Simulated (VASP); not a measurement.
# TaRu (Cmmm) in VASP: notebook

The runs below take TaRu through single point, with PBEsol.

Everything below comes from runs of VASP 6.6.1. Logs are shortened: lines on timing, memory, paths and dates and some standing lists are left out, and cuts for length are marked.

**1. The cell of the first run**

Symmetry: Cmmm, No. 65, orthorhombic system. The conventional cell has a = 3.044 Å, b = 4.309 Å, c = 4.162 Å, α = 90.00°, β = 90.00°, γ = 90.00°. Ta (site symmetry mmm) has 8 Ru at 2.58 to 3.00 Å and 6 Ta at 2.64 to 3.04 Å within 3.4 Å. Within 3.4 Å of Ru (site symmetry mmm) lie 8 Ta at 2.58 to 3.00 Å and 6 Ru at 2.64 to 3.04 Å.

**2. Single point, PBEsol (strain -0.080 along x and y, +0.000 along z)**

INCAR reads:

```
SYSTEM = TaRu
PREC = Accurate
ENCUT = 520
EDIFF = 1E-7
ISMEAR = 0
SIGMA = 0.15
LREAL = .FALSE.
LASPH = .TRUE.
NELM = 80
ALGO = Fast
ISIF = 2
LWAVE = .FALSE.
LCHARG = .FALSE.
GGA = PS
NBANDS = 20
```

KPOINTS reads:

```
Automatic mesh
0
G
  18 18 12
  0 0 0
```

POSCAR reads:

```
TaRu
1.0
    1.5217922400     -2.1542839600      0.0000000000
    1.5217922400      2.1542839600      0.0000000000
    0.0000000000      0.0000000000      4.1624230000
Ta Ru
1 1
Direct
    0.5000000000      0.5000000000      0.5000000000
    0.0000000000      0.0000000000      0.0000000000
```

Potentials or basis: VASP PAW PBE potentials, release 64 (Ta_pv, Ru_pv).

Launch:

```bash
> cat potpaw_PBE.64/Ta_pv/POTCAR potpaw_PBE.64/Ru_pv/POTCAR > POTCAR
> mpirun -np 1 vasp_std > vasp.out
```

OUTCAR:

```text
SYSTEM = TaRu
   PREC = Accurate
   ENCUT = 520
   EDIFF = 1E-7
   ISMEAR = 0
   LREAL = .FALSE.
   LASPH = .TRUE.
   NELM = 80
   ISIF = 2
   GGA = PS

 ion  position               nearest neighbor table
   1  0.500  0.500  0.500-   2 2.58   2 2.58   2 2.58   2 2.58   2 3.00   2 3.00   2 3.00   2 3.00

   2  0.000  0.000  0.000-   1 2.58   1 2.58   1 2.58   1 2.58   1 3.00   1 3.00   1 3.00   1 3.00

  LATTYP: Found a base centered orthorhombic cell.
 ALAT       =     3.0435844800
 B/A-ratio  =     1.4156229105
 C/A-ratio  =     1.3676055412

  Lattice vectors:

 A1 = (   1.5217922400,  -2.1542839600,   0.0000000000)
 A2 = (   1.5217922400,   2.1542839600,   0.0000000000)
 A3 = (   0.0000000000,   0.0000000000,   4.1624230000)

Analysis of symmetry for initial positions (statically):
=====================================================================
 Subroutine PRICEL returns:
 Original cell was already a primitive cell.

 Routine SETGRP: Setting up the symmetry group for a
 base centered orthorhombic supercell.

 Subroutine GETGRP returns: Found  8 space group operations
 (whereof  8 operations were pure point group operations)
 out of a pool of  8 trial point group operations.

The static configuration has the point symmetry D_2h.

Analysis of symmetry for dynamics (positions and initial velocities):
=====================================================================
 Subroutine PRICEL returns:
 Original cell was already a primitive cell.

 Routine SETGRP: Setting up the symmetry group for a
 base centered orthorhombic supercell.

 Subroutine GETGRP returns: Found  8 space group operations
 (whereof  8 operations were pure point group operations)
 out of a pool of  8 trial point group operations.

The dynamic configuration has the point symmetry D_2h.

 Subroutine INISYM returns: Found  8 space group operations
 (whereof  8 operations are pure point group operations),
 and found     1 'primitive' translations

----------------------------------------------------------------------------------------

                                     Primitive cell

  volume of cell :      27.2919

  direct lattice vectors                    reciprocal lattice vectors
     1.521792240 -2.154283960  0.000000000     0.328559962 -0.232095680  0.000000000
     1.521792240  2.154283960  0.000000000     0.328559962  0.232095680  0.000000000
     0.000000000  0.000000000  4.162423000     0.000000000  0.000000000  0.240244684

  length of vectors
     2.637572938  2.637572938  4.162423000     0.402268633  0.402268633  0.240244684

  position of ions in fractional coordinates (direct lattice)
     0.500000000  0.500000000  0.500000000
     0.000000000  0.000000000  0.000000000

  ion indices of the primitive-cell ions
   primitive index   ion index
                 1           1
                 2           2

----------------------------------------------------------------------------------------

 KPOINTS: Automatic mesh

Automatic generation of k-mesh.
 Grid dimensions read from file:
 generate k-points for:   18   18   12

 Generating k-lattice:

  Cartesian coordinates                     Fractional coordinates (reciprocal lattice)
     0.018253331 -0.012894204  0.000000000     0.055555556 -0.000000000  0.000000000
     0.018253331  0.012894204  0.000000000    -0.000000000  0.055555556  0.000000000
     0.000000000  0.000000000  0.020020390     0.000000000  0.000000000  0.083333333

  Length of vectors
     0.022348257  0.022348257  0.020020390

  Shift w.r.t. Gamma in fractional coordinates (k-lattice)
     0.000000000  0.000000000  0.000000000

 Subroutine IBZKPT returns following result:
 ===========================================

 Found    637 irreducible k-points:

 Following reciprocal coordinates:
            Coordinates               Weight
  0.000000  0.000000  0.000000      1.000000
  0.055556  0.000000  0.000000      4.000000
  0.111111  0.000000  0.000000      4.000000
  0.166667 -0.000000  0.000000      4.000000
  0.222222 -0.000000  0.000000      4.000000
  0.277778  0.000000  0.000000      4.000000
[... 16 lines left out ...]
 -0.277778  0.055556  0.000000      4.000000
 -0.222222  0.055556  0.000000      4.000000
 [... further k-points ...]
   k-points           NKPTS =    637   k-points in BZ     NKDIM =    637   number of bands    NBANDS=     20
   number of dos      NEDOS =    301   number of ions     NIONS =      2
   total plane-waves  NPLWV =  12800
   dimension x,y,z NGX =    20 NGY =   20 NGZ =   32
   dimension x,y,z NGXF=    40 NGYF=   40 NGZF=   64
   ions per type =               1   1
   NGX,Y,Z   is equivalent  to a cutoff of  12.61, 12.61, 12.78 a.u.
   NGXF,Y,Z  is equivalent  to a cutoff of  25.21, 25.21, 25.56 a.u.
 SYSTEM =  TaRu
   PREC   = accura    normal or accurate (medium, high low for compatibility)
   ISTART =      0    job   : 0-new  1-cont  2-samecut
   ICHARG =      2    charge: 1-file 2-atom 10-const
[... 81 lines left out ...]
      6     -22.3223      2.00000
[... 12 lines left out ...]
     19      21.3092      0.00000
     20      23.5984      0.00000

 k-point     3 :       0.1111    0.0000    0.0000
  band No.  band energies     occupation
      1     -32.3224      2.00000
      2     -32.0151      2.00000
      3     -31.7074      2.00000
      4     -23.4450      2.00000
      5     -22.7653      2.00000
      6     -22.3831      2.00000
[... 12 lines left out ...]
     19      23.8202      0.00000
     20      24.4268      0.00000

 k-point     4 :       0.1667   -0.0000    0.0000
  band No.  band energies     occupation
      1     -32.3027      2.00000
      2     -32.0806      2.00000
      3     -31.7431      2.00000
      4     -23.4321      2.00000
      5     -22.9908      2.00000
      6     -22.4302      2.00000
[... 12 lines left out ...]
     19      21.3043      0.00000
     20      23.3080      0.00000

 k-point     5 :       0.2222   -0.0000    0.0000
  band No.  band energies     occupation
      1     -32.2785      2.00000
      2     -32.1742      2.00000
      3     -31.7721      2.00000
      4     -23.4162      2.00000
      5     -23.2821      2.00000
      6     -22.4617      2.00000
[... 12 lines left out ...]
     19      21.3035      0.00000
     20      22.5541      0.00000

 k-point     6 :       0.2778    0.0000    0.0000
  band No.  band energies     occupation
      1     -32.2828      2.00000
      2     -32.2527      2.00000
      3     -31.7922      2.00000
      4     -23.5892      2.00000
      5     -23.3992      2.00000
      6     -22.4853      2.00000
[... 12 lines left out ...]
     19      21.8422      0.00000
     20      21.8799      0.00000

 k-point     7 :       0.3333   -0.0000    0.0000
  band No.  band energies     occupation
      1     -32.3890      2.00000
      2     -32.2283      2.00000
      3     -31.8055      2.00000
      4     -23.8705      2.00000
      5     -23.3832      2.00000
      6     -22.5038      2.00000
[... 12 lines left out ...]
     19      23.0927      0.00000
     20      23.4251      0.00000
[... 277 lines left out ...]
 k-point    20 :      -0.4444    0.0556    0.0000
  band No.  band energies     occupation
      1     -32.5238      2.00000
      2     -32.1972      2.00000
      3     -31.8356      2.00000
      4     -24.2100      2.00000
      5     -23.3507      2.00000
      6     -22.5608      2.00000
[... 12 lines left out ...]
     19      21.3147      0.00000
     20      22.9254      0.00000

 k-point    21 :      -0.3889    0.0556    0.0000
  band No.  band energies     occupation
      1     -32.4612      2.00000
      2     -32.2128      2.00000
      3     -31.8290      2.00000
      4     -24.0546      2.00000
      5     -23.3565      2.00000
      6     -22.5423      2.00000
[... 12 lines left out ...]
     19      22.9931      0.00000
     20      24.0253      0.00000

 k-point    22 :      -0.3333    0.0556    0.0000
  band No.  band energies     occupation
      1     -32.3692      2.00000
      2     -32.2344      2.00000
      3     -31.8201      2.00000
      4     -23.8212      2.00000
      5     -23.3679      2.00000
      6     -22.5230      2.00000
[... 12 lines left out ...]
     19      22.7994      0.00000
     20      23.8953      0.00000

 k-point    23 :      -0.2778    0.0556    0.0000
  band No.  band energies     occupation
      1     -32.2602      2.00000
      2     -32.2593      2.00000
      3     -31.8079      2.00000
      4     -23.5329      2.00000
      5     -23.3834      2.00000
      6     -22.5050      2.00000
[... 12 lines left out ...]
     19      21.4637      0.00000
     20      22.2725      0.00000

 k-point    24 :      -0.2222    0.0556    0.0000
  band No.  band energies     occupation
      1     -32.2845      2.00000
      2     -32.1509      2.00000
      3     -31.7898      2.00000
      4     -23.4012      2.00000
      5     -23.2221      2.00000
      6     -22.4888      2.00000
[... 12 lines left out ...]
     19      21.3035      0.00000
     20      23.0078      0.00000

 [... further k-points ...]

------------------------ aborting loop because EDIFF is reached ----------------------------------------

  FORCE on cell =-STRESS in cart. coord.  units (eV):
  Direction    XX          YY          ZZ          XY          YZ          ZX
  --------------------------------------------------------------------------------------
  -------------------------------------------------------------------------------------
  Total        7.3615732      8.4883255      6.3828259      0.0000000      0.0000000      0.0000000
  in kB      432.1621195    498.3082591    374.7046295      0.0000000      0.0000000      0.0000000
  external PRESSURE =     435.0583360 kB  Pullay stress =       0.0000000 kB

 VOLUME and BASIS-vectors are now :
 -----------------------------------------------------------------------------
  energy-cutoff  :      520.00
  volume of cell :       27.29
      direct lattice vectors                 reciprocal lattice vectors
     1.521792240 -2.154283960  0.000000000     0.328559962 -0.232095680  0.000000000
     1.521792240  2.154283960  0.000000000     0.328559962  0.232095680  0.000000000
     0.000000000  0.000000000  4.162423000     0.000000000  0.000000000  0.240244684

 POSITION                                       TOTAL-FORCE (eV/Angst)
 -----------------------------------------------------------------------------------
      1.52179      0.00000      2.08121        -0.000000      0.000000      0.000000
      0.00000      0.00000      0.00000         0.000000      0.000000      0.000000
 -----------------------------------------------------------------------------------
    total drift:                                0.000000      0.000000      0.000000

  FREE ENERGIE OF THE ION-ELECTRON SYSTEM (eV)
  ---------------------------------------------------
  free  energy   TOTEN  =       -22.4629309921 eV

  energy  without entropy=      -22.4406531657  energy(sigma->0) =      -22.45179208
```

Run time: 3.2 min. Hardware: 1 thread of Intel Xeon Platinum 8488C (Sapphire Rapids), shared host; peak memory 0.43 GiB.

Results:

```yaml
Free_energy: -22.4629 eV
Pressure: 43.5 GPa
Band_gap_on_the_k_mesh: zero (an odd number of electrons rules out a gap without spin polarisation)
```

Caveat: the cell differs from its parent crystal (strain -0.080 along x and y, +0.000 along z); the cell stands under pressure; the PAW data sets were made with another functional, which shifts forces and pressure a little; spin-orbit coupling is left out, which moves the levels of the heavy elements.

**3. Single point, PBEsol (strain -0.040 along x and y, -0.080 along z)**

INCAR reads:

```
PREC = Accurate
ENCUT = 520
EDIFF = 1E-6
ISMEAR = 0
SIGMA = 0.15
LREAL = F
LASPH = T
NELM = 80
ALGO = Fast
ISIF = 2
LWAVE = F
LCHARG = F
GGA = PS
NBANDS = 20
```

KPOINTS reads:

```
regular mesh
0
Gamma
  18 18 12
```

POSCAR reads:

```
TaRu
1.0
    1.5879571200     -2.2479484800      0.0000000000
    1.5879571200      2.2479484800      0.0000000000
    0.0000000000      0.0000000000      3.8294291600
Ta Ru
1 1
Direct
    0.5000000000      0.5000000000      0.5000000000
    0.0000000000      0.0000000000      0.0000000000
```

Potentials or basis: VASP PAW PBE potentials, release 64 (Ta_pv, Ru_pv).

Launch:

```bash
> cat potpaw_PBE.64/Ta_pv/POTCAR potpaw_PBE.64/Ru_pv/POTCAR > POTCAR
> mpirun -np 1 vasp_std > vasp.out
```

It took 2.6 min on 1 thread of Intel Xeon Platinum 8488C (Sapphire Rapids), shared host; peak memory 0.42 GiB.

The run converged. Its results:

```yaml
Free_energy: -22.4009 eV
Pressure: 47.9 GPa
Band_gap_on_the_k_mesh: zero (an odd number of electrons rules out a gap without spin polarisation)
```

Stress tensor (GPa, compression positive):
```
52.71  0.00  0.00
 0.00 31.52  0.00
 0.00  0.00 59.57
```

Levels at points of the mesh, in eV from the Fermi level:
```csv
k point,band 10,band 11,band 12,band 13,band 14,band 15,band 16,band 17
"(0.00, 0.00, 0.00)",-3.73,-2.21,-0.58,-0.26,1.59,3.82,4.08,4.32
"(0.50, 0.00, 0.00)",-3.04,-2.15,-2.01,-1.02,-0.06,3.04,4.23,4.29
"(0.50, 0.50, 0.00)",-5.40,0.70,1.20,2.54,4.05,5.07,6.98,7.60
"(0.00, 0.00, 0.50)",-1.90,-1.87,-1.30,-0.94,-0.89,0.29,2.46,2.66
"(0.50, 0.00, 0.50)",-3.92,-0.58,0.94,1.19,1.90,2.81,4.07,4.84
"(0.50, 0.50, 0.50)",-3.73,-2.49,-1.26,-0.11,1.30,2.14,7.36,8.56
```

Caveat: the cell differs from its parent crystal (strain -0.040 along x and y, -0.080 along z); the cell stands under pressure; the PAW data sets were made with another functional, which shifts forces and pressure a little; spin-orbit coupling is left out, which moves the levels of the heavy elements.

**4. Single point, PBEsol (strain -0.080 along x and y, +0.040 along z)**

INCAR reads:

```
SYSTEM = TaRu
PREC = Accurate
ENCUT = 520
EDIFF = 1E-6
ISMEAR = 0
SIGMA = 0.15
LREAL = .False.
LASPH = .True.
NELM = 100
ALGO = Fast
ISIF = 2
LWAVE = .False.
LCHARG = .True.
GGA = PS
LELF = .True.
LVHAR = .True.
NBANDS = 20
```

KPOINTS reads:

```
regular mesh
0
Gamma
  18 18 12
  0 0 0
```

POSCAR reads:

```
TaRu
1.0
    1.5217922400     -2.1542839600      0.0000000000
    1.5217922400      2.1542839600      0.0000000000
    0.0000000000      0.0000000000      4.3289199200
Ta Ru
1 1
Direct
    0.5000000000      0.5000000000      0.5000000000
    0.0000000000      0.0000000000      0.0000000000
```

Launch:

```bash
> cat potpaw_PBE.64/Ta_pv/POTCAR potpaw_PBE.64/Ru_pv/POTCAR > POTCAR
> mpirun -np 1 vasp_std > vasp.out
```

It took 3.2 min on 1 thread of Intel Xeon Platinum 8488C (Sapphire Rapids), shared host; peak memory 0.44 GiB.

The run converged. Its results:

* Free energy: -22.6356 eV
* Pressure: 27.0 GPa
* Band gap on the k mesh: zero (an odd number of electrons rules out a gap without spin polarisation)

Stress tensor (GPa, compression positive):
```
27.47  0.00  0.00
 0.00 39.55  0.00
 0.00  0.00 14.04
```

Levels at points of the mesh, in eV from the Fermi level:
```
           k point  band 10  band 11  band 12  band 13  band 14  band 15
(0.00, 0.00, 0.00)    -2.02    -1.85    -1.12     0.02     0.19     1.55
(0.50, 0.00, 0.00)    -2.93    -2.58    -1.64    -0.50     0.53     3.80
(0.50, 0.50, 0.00)    -4.06     1.17     1.56     2.05     2.57     4.86
(0.00, 0.00, 0.50)    -2.67    -1.75    -1.08    -0.73    -0.63    -0.06
(0.50, 0.00, 0.50)    -3.61     0.26     0.30     1.17     2.09     2.92
(0.50, 0.50, 0.50)    -3.46    -2.22    -1.28     0.50     1.69     2.07
```

Caveat: the cell differs from its parent crystal (strain -0.080 along x and y, +0.040 along z); the cell stands under pressure; the PAW data sets were made with another functional, which shifts forces and pressure a little; spin-orbit coupling is left out, which moves the levels of the heavy elements.

**5. Single point, PBEsol (strain +0.080 along x and y, +0.000 along z)**

INCAR reads:

```
  PREC = Accurate
  ENCUT = 520
  EDIFF = 1E-6
  ISMEAR = 0
  SIGMA = 0.15
  LREAL = False
  LASPH = True
  NELM = 60
  ALGO = Fast
  ISIF = 2
  LWAVE = False
  LCHARG = True
  GGA = PS
  LELF = True
  LVHAR = True
  NBANDS = 20
```

KPOINTS reads:

```
Automatic mesh
0
Gamma
  18 18 12
```

POSCAR reads:

```
TaRu
1.0
    1.7864517600     -2.5289420400      0.0000000000
    1.7864517600      2.5289420400      0.0000000000
    0.0000000000      0.0000000000      4.1624230000
Ta Ru
1 1
Direct
    0.5000000000      0.5000000000      0.5000000000
    0.0000000000      0.0000000000      0.0000000000
```

Launch:

```bash
> cat potpaw_PBE.64/Ta_pv/POTCAR potpaw_PBE.64/Ru_pv/POTCAR > POTCAR
> mpirun -np 1 vasp_std > vasp.out
```

Wall time 2.2 min (1 thread of Intel Xeon 6975P-C (Granite Rapids), shared host); peak memory 0.54 GiB.

It converged, with:

```
Free energy            : -22.1903 eV
Pressure               : -31.5 GPa
Band gap on the k mesh : zero (an odd number of electrons rules out a gap without spin polarisation)
```

Stress tensor (GPa, compression positive):
```
-29.42   0.00   0.00
  0.00 -33.73   0.00
  0.00   0.00 -31.37
```

Levels at points of the mesh, in eV from the Fermi level:
```csv
k point,band 11,band 12,band 13,band 14,band 15,band 16
"(0.00, 0.00, 0.00)",-1.49,-0.43,0.12,1.18,2.81,2.83
"(0.50, 0.00, 0.00)",-1.25,-1.21,-0.75,-0.22,2.18,2.33
"(0.50, 0.50, 0.00)",-0.03,0.55,1.68,2.73,3.32,4.78
"(0.00, 0.00, 0.50)",-1.03,-1.01,-0.69,-0.62,0.62,1.61
"(0.50, 0.00, 0.50)",-0.48,0.68,0.68,0.76,1.62,2.75
"(0.50, 0.50, 0.50)",-1.81,-0.85,-0.05,0.62,1.67,4.66
```

Caveat: the cell differs from its parent crystal (strain +0.080 along x and y, +0.000 along z); the cell stands under tension; the PAW data sets were made with another functional, which shifts forces and pressure a little; spin-orbit coupling is left out, which moves the levels of the heavy elements.

**6. Summary**

```tsv
cell	further INCAR settings	gap on the mesh (eV)	pressure (GPa)
a = 2.638, b = 2.638, c = 4.162 Å, angles 90.0, 90.0, 109.5°, 2 atoms	ALGO = Fast; EDIFF = 1e-07; NBANDS = 20	none	43.5
a = 2.752, b = 2.752, c = 3.829 Å, angles 90.0, 90.0, 109.5°, 2 atoms	ALGO = Fast; EDIFF = 1e-06; NBANDS = 20	none	47.9
a = 2.638, b = 2.638, c = 4.329 Å, angles 90.0, 90.0, 109.5°, 2 atoms	ALGO = Fast; EDIFF = 1e-06; NBANDS = 20	none	27.0
a = 3.096, b = 3.096, c = 4.162 Å, angles 90.0, 90.0, 109.5°, 2 atoms	ALGO = Fast; EDIFF = 1e-06; NBANDS = 20	none	-31.5
```

Alike in all rows: task single point; level PBEsol; potentials or basis VASP PAW PBE potentials, release 64 (Ta_pv, Ru_pv); no spin polarisation; k mesh 18 × 18 × 12; cutoff (eV) 520; smearing gaussian 0.15 eV.

Caveats: the PAW data sets were made with another functional, which shifts forces and pressure a little; spin-orbit coupling is left out, which moves the levels of the heavy elements; the cell stands under pressure (at least some runs); the cell stands under tension (at least some runs).

Total energies depend on the potentials used, so only differences within one code and one set of settings carry meaning.
